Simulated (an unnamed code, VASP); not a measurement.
# Cross-check of Zn3SbN3 between VASP and the unnamed code, part 2 of 2

One calculation is typed for both programs; each brings its own data sets. How far apart do they land? The cell is taken from a series of runs on this material, whose earlier steps may have relaxed, scaled, displaced or heated it; both programs get it as it stands.

VASP 6.6.1 and the unnamed code.

So far. Step 2 (VASP: single point, PBE, pair 1): The run ends at a pressure of 9.15 GPa, with forces up to 0.091 eV/Å.

### Step 6. The unnamed code: single point, PBE, pair 2

Level of this step: the unnamed code beside VASP: Kohn-Sham DFT, plane waves, PBE (unnamed code).

With cell and atoms fixed, the geometry can't cause a difference; cores, projectors, grids and the points listed under the comparison can. The cell compared in this pair holds 101.54 Å³, against 95.57 Å³ for the pair before.

The cell is taken from a series of runs on this material, whose earlier steps may have relaxed, scaled, displaced or heated it; both programs get it as it stands.

Contents of input.yaml:

```yaml
crystal:
  lattice:
    - [3.3938895471, -3.283248115, 0.0]
    - [3.3938895471, 3.283248115, 0.0]
    - [-3.2155964401, 0.0, 4.5561292986]
  atoms:
    - { symbol: Zn, position: [0.6401409604, 0.6401409604, 0.116410275] }
    - { symbol: Zn, position: [0.7594504422, 0.3130973596, 0.5216009281] }
    - { symbol: Zn, position: [0.3130973596, 0.7594504422, 0.5216009281] }
    - { symbol: Sb, position: [0.0615066423, 0.0615066423, 0.000724982] }
    - { symbol: "N", position: [0.4113919126, 0.9420612287, 0.3001819622] }
    - { symbol: "N", position: [0.9420612287, 0.4113919126, 0.3001819622] }
    - { symbol: "N", position: [0.6982114642, 0.6982114642, 0.8114069724] }
kpoints:
  mp_grid: { grid: [6, 6, 6] }
  band_path:
    path:
      - [0.0, 0.0, 0.0]
      - [0.0, 0.0, -0.5]
      - [-0.35449978, 0.35449978, -0.5]
      - [0.35449978, 0.64550022, -0.5]
      - [0.5, 0.5, -0.5]
      - [-0.5, 0.5, 0.0]
      - [0.0, 0.5, -0.5]
      - [0.0, 0.5, 0.0]
      - [-0.25, 0.25, 0.0]
      - [0.0, 0.0, -0.3]
    npoints: 1
hamiltonian:
  xc: pbe
  pseudopotentials: { kind: paw, paw: { folder: soft_1 } }
scf:
  occupations: { method: fermi_dirac, width: 0.02 }
  n_extra_bands: 6
output:
  eigenvalues: true
  forces: true
  stress: true
```

On the command line:

```bash
$ dft run input.yaml --threads 2 --pin off --max-ram 92160MiB --backend cuda --events-out ev --progress --plain --runs-dir out --devices 1 --max-vram 13GiB
```

Numbers of over 12 decimals in the logs are rounded to 6 here.

The program printed:

```text
[...]
GPUs: using 1 of 1 available (devices: 1).
[...]
GPU FFT provider: cuFFT
GPU libraries: cuBLAS 13.8.2, cuFFT 12.4.0, cuSOLVER 12.3.4
Crystal: 7 atoms, lattice volume = 101.538 Å³
Basis set: ecut = 420 eV, 1987 PW (Γ), exchange–correlation on 64×64×80 points (8 copies of the dense FFT grid, shifted against one another)
[...]
k-point 0: bands = [... 29 lower, 5.9630, 7.2993, 7.6457, 7.9672, 10.8870, 11.8016, 12.5200, 12.9592, ... 2 higher]
  k-point 1: bands = [... 29 lower, 6.2368, 7.3708, 7.6485, 8.1585, 10.2939, 12.1856, 12.1914, 12.9601, ... 2 higher]
  k-point 2: bands = [... 29 lower, 6.7247, 7.3163, 7.5664, 8.4090, 9.9483, 11.4964, 12.0131, 13.2530, ... 2 higher]
  k-point 67: bands = [... 29 lower, 7.2979, 7.4022, 7.9853, 8.4180, 11.7317, 12.5252, 13.1185, 13.2991, ... 2 higher]
[key lines of the parts left out:]
SCF converged after 11 iterations
Free energy (F): -17592.774000 eV
Fermi energy:    9.227942 eV
P = ⅓ Tr σ = 2.8006 GPa (28.006 kbar)
```

Wall time 8.5 s (1 × NVIDIA H100 80GB HBM3 (shared by up to 6 runs) with 2 threads of AMD EPYC 7R13 (Zen 3), shared host); peak memory 0.97 GiB.

### Step 7. VASP: single point, PBE, pair 2

The same cell, functional, mesh and smearing now go to VASP, with its own data sets.

Contents of INCAR:

```
SYSTEM = Zn3SbN3
PREC = Accurate
ENCUT = 600
EDIFF = 1E-06
NELM = 120
ISMEAR = -1
SIGMA = 0.02
LREAL = .FALSE.
ALGO = Normal
GGA = PE
NBANDS = 35
LORBIT = 11
LWAVE = .FALSE.
LCHARG = .FALSE.
ISIF = 2
LASPH = .TRUE.
GGA_COMPAT = .FALSE.
EFERMI = MIDGAP
KPAR = 2
```

Contents of POSCAR:

```
Zn3SbN3
1.0
    3.3938895471     -3.2832481150      0.0000000000
    3.3938895471      3.2832481150      0.0000000000
   -3.2155964401      0.0000000000      4.5561292986
Zn Sb N
3 1 3
Direct
    0.6401409604      0.6401409604      0.1164102750
    0.7594504422      0.3130973596      0.5216009281
    0.3130973596      0.7594504422      0.5216009281
    0.0615066423      0.0615066423      0.0007249820
    0.4113919126      0.9420612287      0.3001819622
    0.9420612287      0.4113919126      0.3001819622
    0.6982114642      0.6982114642      0.8114069724
```

Contents of KPOINTS:

```
Automatic mesh
0
Gamma
6 6 6
0 0 0
```

Potentials, in the order of the species: Zn, Sb and N (PBE family, release 64).

On the command line:

```bash
$ mpirun -np 2 vasp_std
```

The program printed:

```text
[... set-up lines as in an earlier step ...]
 entering main loop
       N       E                     dE             d eps       ncg     rms          rms(c)
DAV:   1     0.494052629069E+03    0.49405E+03   -0.28698E+04  4760   0.223E+03
DAV:   2     0.338925400776E+02   -0.46016E+03   -0.44492E+03  4955   0.479E+02
DAV:   3    -0.352826066321E+02   -0.69175E+02   -0.67828E+02  5338   0.171E+02
DAV:   4    -0.389802299959E+02   -0.36976E+01   -0.36742E+01  5517   0.407E+01
[...]
DAV:  14    -0.316712684404E+02   -0.11139E-05   -0.18013E-05  5856   0.440E-02    0.136E-02
DAV:  15    -0.316712671360E+02    0.13044E-05   -0.44708E-06  4527   0.351E-02    0.627E-03
DAV:  16    -0.316712668578E+02    0.27817E-06   -0.25555E-06  3830   0.183E-02
   1 F= -.31671267E+02 E0= -.31671267E+02  d E =-.483273E-17
```

Hardware: 2 MPI ranks of AMD EPYC 7R43 (Zen 3), shared host.

Parts of OUTCAR (step 7):

```text
  Total        2.1064864      1.9877214      1.9535996      0.0000000      0.0000000     -0.0609859
  in kB       33.2385285     31.3645200     30.8261087      0.0000000      0.0000000     -0.9623051
  external PRESSURE =      31.8097191 kB  Pullay stress =       0.0000000 kB

 POSITION                                       TOTAL-FORCE (eV/Angst)
 -----------------------------------------------------------------------------------
      3.97081      0.00000      0.53038        -0.012502     -0.000000     -0.017665
      1.96285     -1.46549      2.37648        -0.005586     -0.018283      0.013932
      1.96285      1.46549      2.37648        -0.005586      0.018283      0.013932
      0.41516      0.00000      0.00330         0.065914     -0.000000     -0.036976
      3.62821      1.74232      1.36767        -0.012803      0.018216      0.007697
      3.62821     -1.74232      1.36767        -0.012803     -0.018216      0.007697
      2.13015      0.00000      3.69688        -0.016633     -0.000000      0.011384
 -----------------------------------------------------------------------------------
    total drift:                               -0.000415      0.000000      0.001032

  FREE ENERGIE OF THE ION-ELECTRON SYSTEM (eV)
  ---------------------------------------------------
  free  energy   TOTEN  =       -31.6712668578 eV

  energy  without entropy=      -31.6712668578  energy(sigma->0) =      -31.67126686

[... 1 part as in an earlier step ...]

[... 2 further parts left out ...]
[key lines of the parts left out:]
E-fermi :   4.1432
```

The run ends at a pressure of 3.18 GPa, with forces up to 0.076 eV/Å.

### Step 8. Side by side

What differs besides the data sets and the points named for the pairs above, as far as they apply: the data sets hold 66 valence electrons in the unnamed code (on its PAW soft_1 files) and 56 in VASP. Total energies have different zeros and are not compared.

Compared:

```tsv
quantity	unnamed code	VASP	difference
pressure (GPa)	2.80	3.18	-0.38
gap on the k mesh (eV)	1.460	1.464	-0.003
```

Forces (eV/Å; atoms numbered as in POSCAR):

```tsv
atom	unnamed code x, y, z	VASP x, y, z
Zn1	0.002, 0.000, -0.003	-0.013, 0.000, -0.018
Zn2	0.000, 0.002, 0.002	-0.006, -0.018, 0.014
Zn3	0.000, -0.002, 0.002	-0.006, 0.018, 0.014
Sb4	0.003, 0.000, 0.002	0.066, 0.000, -0.037
N5	0.001, -0.001, -0.001	-0.013, 0.018, 0.008
N6	0.001, 0.001, -0.001	-0.013, -0.018, 0.008
N7	-0.006, 0.000, -0.001	-0.017, 0.000, 0.011
```

The forces differ by 20 meV/Å r.m.s., where the r.m.s. force is 0.002 eV/Å in the unnamed code and 0.020 eV/Å in VASP: the atoms lie near their places of rest in the unnamed code, so a percentage would say little (all taken over all components). A gap on the mesh is an upper bound, since the band edges may lie between its points.

### Step 9. The unnamed code: single point, PBE, pair 3

With cell and atoms fixed, the geometry can't cause a difference; cores, projectors, grids and the points listed under the comparison can. The cell compared in this pair holds 103.58 Å³, against 101.54 Å³ for the pair before.

The cell is taken from a series of runs on this material, whose earlier steps may have relaxed, scaled, displaced or heated it; both programs get it as it stands.

input.yaml, the sections that differ from step 6:

```yaml
crystal:
  lattice:
    - [3.4278284426, -3.3160805962, 0.0]
    - [3.4278284426, 3.3160805962, 0.0]
    - [-3.2477524045, 0.0, 4.5561292986]
  atoms:
    - { symbol: Zn, position: [0.642585044, 0.642585044, 0.1184913329] }
    - { symbol: Zn, position: [0.7560379595, 0.3149096301, 0.5191363022] }
    - { symbol: Zn, position: [0.3149096301, 0.7560379595, 0.5191363022] }
    - { symbol: Sb, position: [0.0597748558, 0.0597748558, 0.0017677219] }
    - { symbol: "N", position: [0.4121558753, 0.9421336584, 0.3007163689] }
    - { symbol: "N", position: [0.9421336584, 0.4121558753, 0.3007163689] }
    - { symbol: "N", position: [0.6982629869, 0.6982629869, 0.812143613] }
# kpoints, hamiltonian, scf, output: as in step 6
```

On the command line:

```bash
$ dft run input.yaml --threads 2 --pin off --max-ram 92160MiB --backend cuda --events-out ev --progress --plain --runs-dir out --devices 1 --max-vram 13GiB
```

The program printed:

```text
[...]
GPUs: using 1 of 1 available (devices: 1).
[...]
GPU FFT provider: cuFFT
GPU libraries: cuBLAS 13.8.2, cuFFT 12.4.0, cuSOLVER 12.3.4
Crystal: 7 atoms, lattice volume = 103.579 Å³
Basis set: ecut = 420 eV, 2019 PW (Γ), exchange–correlation on 64×64×80 points (8 copies of the dense FFT grid, shifted against one another)
[...]
k-point 0: bands = [... 29 lower, 5.7335, 7.0496, 7.3710, 7.7062, 10.5544, 11.4770, 12.2754, 12.6540, ... 2 higher]
  k-point 1: bands = [... 29 lower, 6.0049, 7.1030, 7.3729, 7.9088, 9.9766, 11.8485, 11.9554, 12.6558, ... 2 higher]
  k-point 2: bands = [... 29 lower, 6.4882, 7.0322, 7.2895, 8.1613, 9.6482, 11.2718, 11.6814, 12.9361, ... 2 higher]
  k-point 67: bands = [... 29 lower, 6.9946, 7.1831, 7.6720, 8.1507, 11.4507, 12.2682, 12.7898, 12.9853, ... 2 higher]
[key lines of the parts left out:]
SCF converged after 11 iterations
Free energy (F): -17592.797558 eV
Fermi energy:    8.943203 eV
P = ⅓ Tr σ = 1.0749 GPa (10.749 kbar)
```

Run time: 9.4 s. Hardware: 1 × NVIDIA H100 80GB HBM3 (shared by up to 6 runs) with 2 threads of AMD EPYC 7R13 (Zen 3), shared host; peak memory 0.96 GiB.

### Step 10. VASP: single point, PBE, pair 3

The same cell, functional, mesh and smearing now go to VASP, with its own data sets.

INCAR is that of step 7.

Contents of POSCAR:

```
Zn3SbN3
1.0
    3.4278284426     -3.3160805962      0.0000000000
    3.4278284426      3.3160805962      0.0000000000
   -3.2477524045      0.0000000000      4.5561292986
Zn Sb N
3 1 3
Direct
    0.6425850440      0.6425850440      0.1184913329
    0.7560379595      0.3149096301      0.5191363022
    0.3149096301      0.7560379595      0.5191363022
    0.0597748558      0.0597748558      0.0017677219
    0.4121558753      0.9421336584      0.3007163689
    0.9421336584      0.4121558753      0.3007163689
    0.6982629869      0.6982629869      0.8121436130
```

KPOINTS is that of step 7.

On the command line:

```bash
$ mpirun -np 2 vasp_std
```

The program printed:

```text
[... set-up lines as in an earlier step ...]
 entering main loop
       N       E                     dE             d eps       ncg     rms          rms(c)
DAV:   1     0.487600134156E+03    0.48760E+03   -0.28565E+04  4760   0.221E+03
DAV:   2     0.306801959075E+02   -0.45692E+03   -0.44140E+03  5072   0.472E+02
DAV:   3    -0.355471990182E+02   -0.66227E+02   -0.65024E+02  5357   0.168E+02
DAV:   4    -0.389616950325E+02   -0.34145E+01   -0.33924E+01  5510   0.393E+01
[...]
DAV:  14    -0.316994097146E+02   -0.23181E-05   -0.21376E-05  5886   0.482E-02    0.150E-02
DAV:  15    -0.316994083356E+02    0.13790E-05   -0.47164E-06  4541   0.389E-02    0.694E-03
DAV:  16    -0.316994079898E+02    0.34581E-06   -0.28840E-06  4196   0.195E-02
   1 F= -.31699408E+02 E0= -.31699408E+02  d E =-.126200E-16
```

From OUTCAR (step 10):

```text
  Total        0.9446531      0.6472438      1.1546159      0.0000000      0.0000000     -0.0995806
  in kB       14.6121039     10.0117101     17.8598548      0.0000000      0.0000000     -1.5403346
  external PRESSURE =      14.1612229 kB  Pullay stress =       0.0000000 kB

 POSITION                                       TOTAL-FORCE (eV/Angst)
 -----------------------------------------------------------------------------------
      4.02051      0.00000      0.53986        -0.014858      0.000000     -0.013732
      1.98500     -1.46282      2.36525        -0.007175     -0.015718      0.016423
      1.98500      1.46282      2.36525        -0.007175      0.015718      0.016423
      0.40405      0.00000      0.00805         0.059525      0.000000     -0.041605
      3.66562      1.75745      1.37010        -0.012612      0.017129      0.007471
      3.66562     -1.75745      1.37010        -0.012612     -0.017129      0.007471
      2.14941      0.00000      3.70023        -0.005092      0.000000      0.007549
 -----------------------------------------------------------------------------------
    total drift:                                0.000768     -0.000000      0.001310

  FREE ENERGIE OF THE ION-ELECTRON SYSTEM (eV)
  ---------------------------------------------------
  free  energy   TOTEN  =       -31.6994079898 eV

  energy  without entropy=      -31.6994079898  energy(sigma->0) =      -31.69940799

[... 1 part as in an earlier step ...]

[... 2 further parts left out ...]
[key lines of the parts left out:]
E-fermi :   3.9550
```

The run ends at a pressure of 1.42 GPa, with forces up to 0.073 eV/Å.

### Step 11. Side by side

What differs besides the data sets and the points named for the pairs above, as far as they apply: the data sets hold 66 valence electrons in the unnamed code (on its PAW soft_1 files) and 56 in VASP. Total energies have different zeros and are not compared.

The two programs side by side:

```tsv
quantity	unnamed code	VASP	difference
pressure (GPa)	1.07	1.42	-0.34
gap on the k mesh (eV)	1.434	1.436	-0.002
```

The largest component of a force difference here is 60 meV/Å. A gap on the mesh is an upper bound, since the band edges may lie between its points.

### Step 12. What came out

```json
{"r.m.s. force difference (single point, PBE, pair 1)": "24 meV/Å", "difference in pressure (single point, PBE, pair 1)": "-0.54 GPa", "r.m.s. force difference (single point, PBE, pair 2)": "20 meV/Å", "r.m.s. force difference (single point, PBE, pair 3)": "20 meV/Å"}
```

**Reading.** The r.m.s. force difference is 24 meV/Å (single point, PBE, pair 1), beyond the 12 meV/Å picked in this series as the mark of a large difference. The data sets hold unlike numbers of valence electrons (66 in the unnamed code and 56 in VASP), so part of the differences may come from the potentials. Single point, PBE, pair 1, VASP with the data sets Zn, Sb_d_GW and N: the difference in gap on the k mesh goes from -0.0050 to -0.0082 eV. What causes the difference of the single point, PBE, pair 2 pair stays open here. What causes the difference of the single point, PBE, pair 3 pair stays open here. 5 further pairs of this series are not shown here. Such differences can come from data sets, numerical settings and the points named under the comparisons, not from the functional's error against experiment.

[Lines on the potential files, build, host, timing and source positions are cut from VASP's logs without a mark.]

[Logs are printed without paths, hosts, clocks, repeated set-up lines and the standing remarks that a program may print on its own settings, such as how far it seeks lower states.]

[Hosts, paths, dates, database ids (printed as entryN), source tags and the programs' standing remarks are cut or masked in the printed files.]

[VASP runs that did not converge can be left out without a line of their own.]
